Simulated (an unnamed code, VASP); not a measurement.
# HfO2: VASP beside the unnamed code, part 3 of 3

Wanted: the spread between two codes on one cell, functional and k mesh. The cell is taken from a series of runs on this material, whose earlier steps may have relaxed, scaled, displaced or heated it; both programs get it as it stands.

VASP 6.6.1 and the unnamed code.

So far: Starting point; the unnamed code: zone-centre phonons, PBEsol; VASP: zone-centre phonons, PBEsol.

### 3. VASP: zone-centre phonons, PBEsol (continued)

Level of this step: PBEsol; plane waves and PAW (Hf_pv, O) (VASP).

Numbers of over 12 decimals in the logs are rounded to 6 here.

Parts of OUTCAR (step 3):

```text
ion  position               nearest neighbor table
   1  0.277  0.043  0.208-   9 2.04  10 2.05  12 2.13   5 2.14   6 2.16   7 2.23   8 2.23   3 3.31
                             4 3.40   4 3.40   2 3.42   2 3.42   3 3.44   3 3.53
   2  0.723  0.543  0.292-  10 2.04   9 2.05  11 2.13   6 2.14   5 2.16   8 2.23   7 2.23   4 3.31
                             3 3.40   3 3.40   1 3.42   1 3.42   4 3.44   4 3.53
   3  0.723  0.957  0.792-  11 2.04  12 2.05  10 2.13   7 2.14   8 2.16   5 2.23   6 2.23   1 3.31
                             2 3.40   2 3.40   4 3.42   4 3.42   1 3.44   1 3.53
   4  0.277  0.457  0.708-  12 2.04  11 2.05   9 2.13   8 2.14   7 2.16   6 2.23   5 2.23   2 3.31
                             1 3.40   1 3.40   3 3.42   3 3.42   2 3.44   2 3.53
   5  0.447  0.758  0.480-   1 2.14   2 2.16   3 2.23   4 2.23
   6  0.553  0.258  0.020-   2 2.14   1 2.16   4 2.23   3 2.23
   7  0.553  0.242  0.520-   3 2.14   4 2.16   1 2.23   2 2.23
   8  0.447  0.742  0.980-   4 2.14   3 2.16   2 2.23   1 2.23
   9  0.071  0.337  0.341-   1 2.04   2 2.05   4 2.13
  10  0.929  0.837  0.159-   2 2.04   1 2.05   3 2.13
  11  0.929  0.663  0.659-   3 2.04   4 2.05   2 2.13
  12  0.071  0.163  0.841-   4 2.04   3 2.05   1 2.13

  LATTYP: Found a simple monoclinic cell.
 ALAT       =     5.0965112348
 B/A-ratio  =     1.0159228913
 C/A-ratio  =     1.0343537539
 COS(beta)  =    -0.1670633593

 Subroutine GETGRP returns: Found  4 space group operations
 (whereof  2 operations were pure point group operations)

The static configuration has the point symmetry S_2 .
 The point group associated with its full space group is C_2h.

 Found     30 irreducible k-points:

   k-points           NKPTS =     30   k-points in BZ     NKDIM =     30   number of bands    NBANDS=     56

   dimension x,y,z NGX =    42 NGY =   42 NGZ =   42
   dimension x,y,z NGXF=    84 NGYF=   84 NGZF=   84

   ENCUT  =  600.0 eV  44.10 Ry    6.64 a.u.  10.18 10.34 10.53*2*pi/ulx,y,z

   NELECT =      88.0000    total number of electrons

 k-points in reciprocal lattice and weights: Automatic mesh
   0.00000000  0.00000000  0.00000000       0.016
   0.25000000  0.00000000  0.00000000       0.031
   0.50000000  0.00000000  0.00000000       0.016
   0.00000000  0.25000000  0.00000000       0.031
   0.25000000  0.25000000  0.00000000       0.062
   0.50000000  0.25000000  0.00000000       0.031
   0.00000000  0.50000000  0.00000000       0.016
   0.25000000  0.50000000  0.00000000       0.031
   0.50000000  0.50000000  0.00000000       0.016
[...]
0.25000000  0.50000000  0.50000000       0.031
   0.50000000  0.50000000  0.50000000       0.016

 average (electrostatic) potential at core
       1 -37.4586       2 -37.4586       3 -37.4586       4 -37.4586       5 -70.6534
       6 -70.6534       7 -70.6534       8 -70.6534       9 -70.2098      10 -70.2098
      11 -70.2098      12 -70.2098

 Eigenvectors and eigenvalues of the dynamical matrix
 ----------------------------------------------------

   1 f  =   22.621927 THz   142.137762 2PiTHz  754.586275 cm-1    93.556732 meV
             X         Y         Z           dx          dy          dz
      1.231821  0.222486  1.078948    -0.031029    0.022387    0.011443
      3.430742  2.811317  1.508311    -0.031029   -0.022387    0.011443
      2.996810  4.955177  4.108144     0.031029   -0.022387   -0.011443
      0.797889  2.366345  3.678782     0.031029    0.022387   -0.011443
      1.862360  3.925608  2.490175     0.035668    0.177460    0.002722
      2.800204  1.336777  0.097084     0.035668   -0.177460    0.002722
      2.366271  1.252054  2.696917    -0.035668   -0.177460   -0.002722
      1.428427  3.840886  5.090009    -0.035668    0.177460   -0.002722
      0.066930  1.746279  1.771824     0.262266   -0.343236   -0.170408
      4.595633  4.335111  0.815435     0.262266    0.343236   -0.170408
      4.161701  3.431383  3.415268    -0.262266    0.343236    0.170408
     -0.367002  0.842552  4.371657    -0.262266   -0.343236    0.170408

   2 f  =   21.518352 THz   135.203792 2PiTHz  717.774957 cm-1    88.992713 meV
             X         Y         Z           dx          dy          dz
      1.231821  0.222486  1.078948     0.036039    0.013192    0.000596
      3.430742  2.811317  1.508311     0.036039   -0.013192    0.000596
      2.996810  4.955177  4.108144     0.036039    0.013192    0.000596
      0.797889  2.366345  3.678782     0.036039   -0.013192    0.000596
      1.862360  3.925608  2.490175     0.238357   -0.035843    0.050848
      2.800204  1.336777  0.097084     0.238357    0.035843    0.050848
      2.366271  1.252054  2.696917     0.238357   -0.035843    0.050848
      1.428427  3.840886  5.090009     0.238357    0.035843    0.050848
      0.066930  1.746279  1.771824    -0.358838    0.237248   -0.052832
      4.595633  4.335111  0.815435    -0.358838   -0.237248   -0.052832
      4.161701  3.431383  3.415268    -0.358838    0.237248   -0.052832
     -0.367002  0.842552  4.371657    -0.358838   -0.237248   -0.052832

   3 f  =   19.493517 THz   122.481377 2PiTHz  650.233723 cm-1    80.618671 meV
             X         Y         Z           dx          dy          dz
      1.231821  0.222486  1.078948     0.016118   -0.042063    0.000213
      3.430742  2.811317  1.508311    -0.016118   -0.042063   -0.000213
      2.996810  4.955177  4.108144    -0.016118    0.042063   -0.000213
      0.797889  2.366345  3.678782     0.016118    0.042063    0.000213
      1.862360  3.925608  2.490175    -0.109346    0.125298   -0.073710
      2.800204  1.336777  0.097084     0.109346    0.125298    0.073710
      2.366271  1.252054  2.696917     0.109346   -0.125298    0.073710
      1.428427  3.840886  5.090009    -0.109346   -0.125298   -0.073710
      0.066930  1.746279  1.771824    -0.361569    0.278386    0.081550
      4.595633  4.335111  0.815435     0.361569    0.278386   -0.081550
      4.161701  3.431383  3.415268     0.361569   -0.278386   -0.081550
     -0.367002  0.842552  4.371657    -0.361569   -0.278386    0.081550

   4 f  =   19.140927 THz   120.265993 2PiTHz  638.472610 cm-1    79.160479 meV
             X         Y         Z           dx          dy          dz
      1.231821  0.222486  1.078948     0.000736    0.000174   -0.019295
      3.430742  2.811317  1.508311    -0.000736    0.000174    0.019295
      2.996810  4.955177  4.108144     0.000736    0.000174   -0.019295
      0.797889  2.366345  3.678782    -0.000736    0.000174    0.019295
      1.862360  3.925608  2.490175     0.050090    0.072900   -0.441077
      2.800204  1.336777  0.097084    -0.050090    0.072900    0.441077
      2.366271  1.252054  2.696917     0.050090    0.072900   -0.441077
      1.428427  3.840886  5.090009    -0.050090    0.072900    0.441077
      0.066930  1.746279  1.771824    -0.009499   -0.073409   -0.204392
      4.595633  4.335111  0.815435     0.009499   -0.073409    0.204392
      4.161701  3.431383  3.415268    -0.009499   -0.073409   -0.204392
     -0.367002  0.842552  4.371657     0.009499   -0.073409    0.204392

   5 f  =   18.405779 THz   115.646923 2PiTHz  613.950716 cm-1    76.120153 meV
             X         Y         Z           dx          dy          dz
      1.231821  0.222486  1.078948     0.021357   -0.003932    0.004769
      3.430742  2.811317  1.508311     0.021357    0.003932    0.004769
      2.996810  4.955177  4.108144    -0.021357    0.003932   -0.004769
      0.797889  2.366345  3.678782    -0.021357   -0.003932   -0.004769
      1.862360  3.925608  2.490175    -0.093547    0.377016   -0.235941
      2.800204  1.336777  0.097084    -0.093547   -0.377016   -0.235941
      2.366271  1.252054  2.696917     0.093547   -0.377016    0.235941
      1.428427  3.840886  5.090009     0.093547    0.377016    0.235941
      0.066930  1.746279  1.771824    -0.187138    0.067264   -0.058314
      4.595633  4.335111  0.815435    -0.187138   -0.067264   -0.058314
      4.161701  3.431383  3.415268     0.187138   -0.067264    0.058314
     -0.367002  0.842552  4.371657     0.187138    0.067264    0.058314

   6 f  =   17.675693 THz   111.059655 2PiTHz  589.597655 cm-1    73.100760 meV
             X         Y         Z           dx          dy          dz
      1.231821  0.222486  1.078948    -0.016157   -0.036626   -0.031131
      3.430742  2.811317  1.508311     0.016157   -0.036626    0.031131
      2.996810  4.955177  4.108144    -0.016157   -0.036626   -0.031131
      0.797889  2.366345  3.678782     0.016157   -0.036626    0.031131
      1.862360  3.925608  2.490175     0.158413   -0.082611    0.035263
      2.800204  1.336777  0.097084    -0.158413   -0.082611   -0.035263
      2.366271  1.252054  2.696917     0.158413   -0.082611    0.035263
      1.428427  3.840886  5.090009    -0.158413   -0.082611   -0.035263
      0.066930  1.746279  1.771824    -0.397484    0.205153   -0.119100
      4.595633  4.335111  0.815435     0.397484    0.205153    0.119100
      4.161701  3.431383  3.415268    -0.397484    0.205153   -0.119100
     -0.367002  0.842552  4.371657     0.397484    0.205153    0.119100

   7 f  =   16.616491 THz   104.404492 2PiTHz  554.266476 cm-1    68.720254 meV
             X         Y         Z           dx          dy          dz
      1.231821  0.222486  1.078948     0.007036    0.009765   -0.023778
      3.430742  2.811317  1.508311    -0.007036    0.009765    0.023778
      2.996810  4.955177  4.108144    -0.007036   -0.009765    0.023778
      0.797889  2.366345  3.678782     0.007036   -0.009765   -0.023778
      1.862360  3.925608  2.490175     0.028590   -0.472628    0.053553
      2.800204  1.336777  0.097084    -0.028590   -0.472628   -0.053553
      2.366271  1.252054  2.696917    -0.028590    0.472628   -0.053553
      1.428427  3.840886  5.090009     0.028590    0.472628    0.053553
      0.066930  1.746279  1.771824    -0.087791    0.117880    0.024975
      4.595633  4.335111  0.815435     0.087791    0.117880   -0.024975
      4.161701  3.431383  3.415268     0.087791   -0.117880   -0.024975
     -0.367002  0.842552  4.371657    -0.087791   -0.117880    0.024975

   8 f  =   16.058734 THz   100.900002 2PiTHz  535.661711 cm-1    66.413558 meV
             X         Y         Z           dx          dy          dz
      1.231821  0.222486  1.078948    -0.015912   -0.010092    0.025553
      3.430742  2.811317  1.508311    -0.015912    0.010092    0.025553
      2.996810  4.955177  4.108144     0.015912    0.010092   -0.025553
      0.797889  2.366345  3.678782     0.015912   -0.010092   -0.025553
      1.862360  3.925608  2.490175     0.113478   -0.219766   -0.420161
      2.800204  1.336777  0.097084     0.113478    0.219766   -0.420161
      2.366271  1.252054  2.696917    -0.113478    0.219766    0.420161
      1.428427  3.840886  5.090009    -0.113478   -0.219766    0.420161
      0.066930  1.746279  1.771824     0.050753   -0.019443   -0.091259
    [... 421 further lines ...]
      4.161701  3.431383  3.415268    -0.000026    0.137754    0.000042
     -0.367002  0.842552  4.371657     0.000026    0.137754   -0.000042

 ELASTIC MODULI CONTR FROM IONIC RELAXATION (kBar)
 Direction    XX          YY          ZZ          XY          YZ          ZX
 --------------------------------------------------------------------------------
 XX        -981.3680    -60.0985   -481.3700     -0.0000      0.0000    -39.2013
 YY         -60.0985   -193.4064     50.8286     -0.0000     -0.0000    -28.9430
 ZZ        -481.3700     50.8286  -1226.9704     -0.0000      0.0000     65.4537
 XY          -0.0000     -0.0000     -0.0000   -382.6933     80.6314     -0.0000
 YZ           0.0000      0.0000      0.0000     80.6314   -208.0913     -0.0000
 ZX         -39.2013    -28.9430     65.4537     -0.0000     -0.0000   -205.2307
 --------------------------------------------------------------------------------
```

Energies printed during the response cycles are not total energies of the cell. Harder data sets than Hf_pv exist (the GW ones), and pressures, volumes and forces can shift noticeably with them.

### 4. Differences

Known differences besides the potentials themselves: fixed occupations in the unnamed code, narrow Gaussian smearing in VASP; VASP's run holds the zone centre alone; the data sets hold 152 valence electrons in the unnamed code (on its PAW soft_1 files) and 88 in VASP; the cutoff is 420 eV in the unnamed code and 600 eV in VASP; the unnamed code makes its cores anew for this functional, VASP keeps those of its PBE data sets. Total energies have different zeros and are not compared.

Both answers:

```tsv
quantity	unnamed code	VASP	difference
optical mode 1 (cm⁻¹)	116.0	124.8	-7.00 %
optical mode 2 (cm⁻¹)	126.9	127.4	-0.41 %
optical mode 3 (cm⁻¹)	129.5	129.3	+0.15 %
optical mode 4 (cm⁻¹)	130.1	130.4	-0.20 %
optical mode 5 (cm⁻¹)	143.7	148.4	-3.16 %
optical mode 6 (cm⁻¹)	162.9	162.8	+0.07 %
optical mode 7 (cm⁻¹)	179.0	178.2	+0.44 %
optical mode 8 (cm⁻¹)	226.5	229.1	-1.15 %
optical mode 9 (cm⁻¹)	238.2	236.9	+0.56 %
optical mode 10 (cm⁻¹)	246.1	246.5	-0.14 %
optical mode 11 (cm⁻¹)	249.5	248.8	+0.29 %
optical mode 12 (cm⁻¹)	249.8	256.8	-2.74 %
optical mode 13 (cm⁻¹)	309.6	307.0	+0.85 %
optical mode 14 (cm⁻¹)	324.2	319.0	+1.64 %
optical mode 15 (cm⁻¹)	325.3	328.8	-1.08 %
optical mode 16 (cm⁻¹)	331.1	331.0	+0.03 %
optical mode 17 (cm⁻¹)	342.9	339.4	+1.03 %
optical mode 18 (cm⁻¹)	376.2	373.5	+0.72 %
optical mode 19 (cm⁻¹)	385.1	379.3	+1.53 %
optical mode 20 (cm⁻¹)	390.9	389.6	+0.31 %
optical mode 21 (cm⁻¹)	400.4	398.2	+0.57 %
optical mode 22 (cm⁻¹)	482.2	480.8	+0.30 %
optical mode 23 (cm⁻¹)	489.7	487.7	+0.42 %
optical mode 24 (cm⁻¹)	500.6	499.1	+0.29 %
optical mode 25 (cm⁻¹)	501.6	500.1	+0.31 %
optical mode 26 (cm⁻¹)	537.8	535.7	+0.39 %
```

Modes are paired by rising frequency, not by their patterns, so a pair may set unlike modes beside each other; they are those without the splitting of longitudinal modes.

### 5. Results

* r.m.s. difference of the optical zone-centre modes, each program's sorted by frequency (zone-centre phonons, PBEsol): 3.1 cm⁻¹
* difference in optical mode 1 (zone-centre phonons, PBEsol): -7.0 %

What this shows: The r.m.s. difference of the optical zone-centre modes, each program's sorted by frequency is 3.1 cm⁻¹ (zone-centre phonons, PBEsol). The data sets hold unlike numbers of valence electrons (152 in the unnamed code and 88 in VASP), so part of the differences may come from the potentials. Among the rows given in per cent, the largest difference of the zone-centre phonons, PBEsol pair is in optical mode 1, -7.0 %. Such differences can come from data sets, numerical settings and the points named under the comparisons, not from the functional's error against experiment.

Measured cost of the runs behind these results (DFPT phonons, PBEsol, HfO2, 12 atoms, k-mesh 4×4×4), on shared hosts:

| program | cutoff | q-mesh | hardware | wall time |
| --- | --- | --- | --- | --- |
| VASP | 600 eV | – | 2 MPI ranks of Intel Xeon Platinum 8488C (Sapphire Rapids) | not given |
| unnamed code | 420 eV | 2×2×2 | 1 × NVIDIA GB200 (shared by up to 2 runs) with 16 threads of Arm Neoverse V2 | 13 s |

[Lines on the potential files, build, host, timing and source positions are cut from VASP's logs without a mark.]

[Logs are printed without paths, hosts, clocks, repeated set-up lines and the standing remarks that a program may print on its own settings, such as how far it seeks lower states.]

[Hosts, paths, dates, database ids (printed as entryN), source tags and the programs' standing remarks are cut or masked in the printed files.]

[VASP runs that did not converge can be left out without a line of their own.]
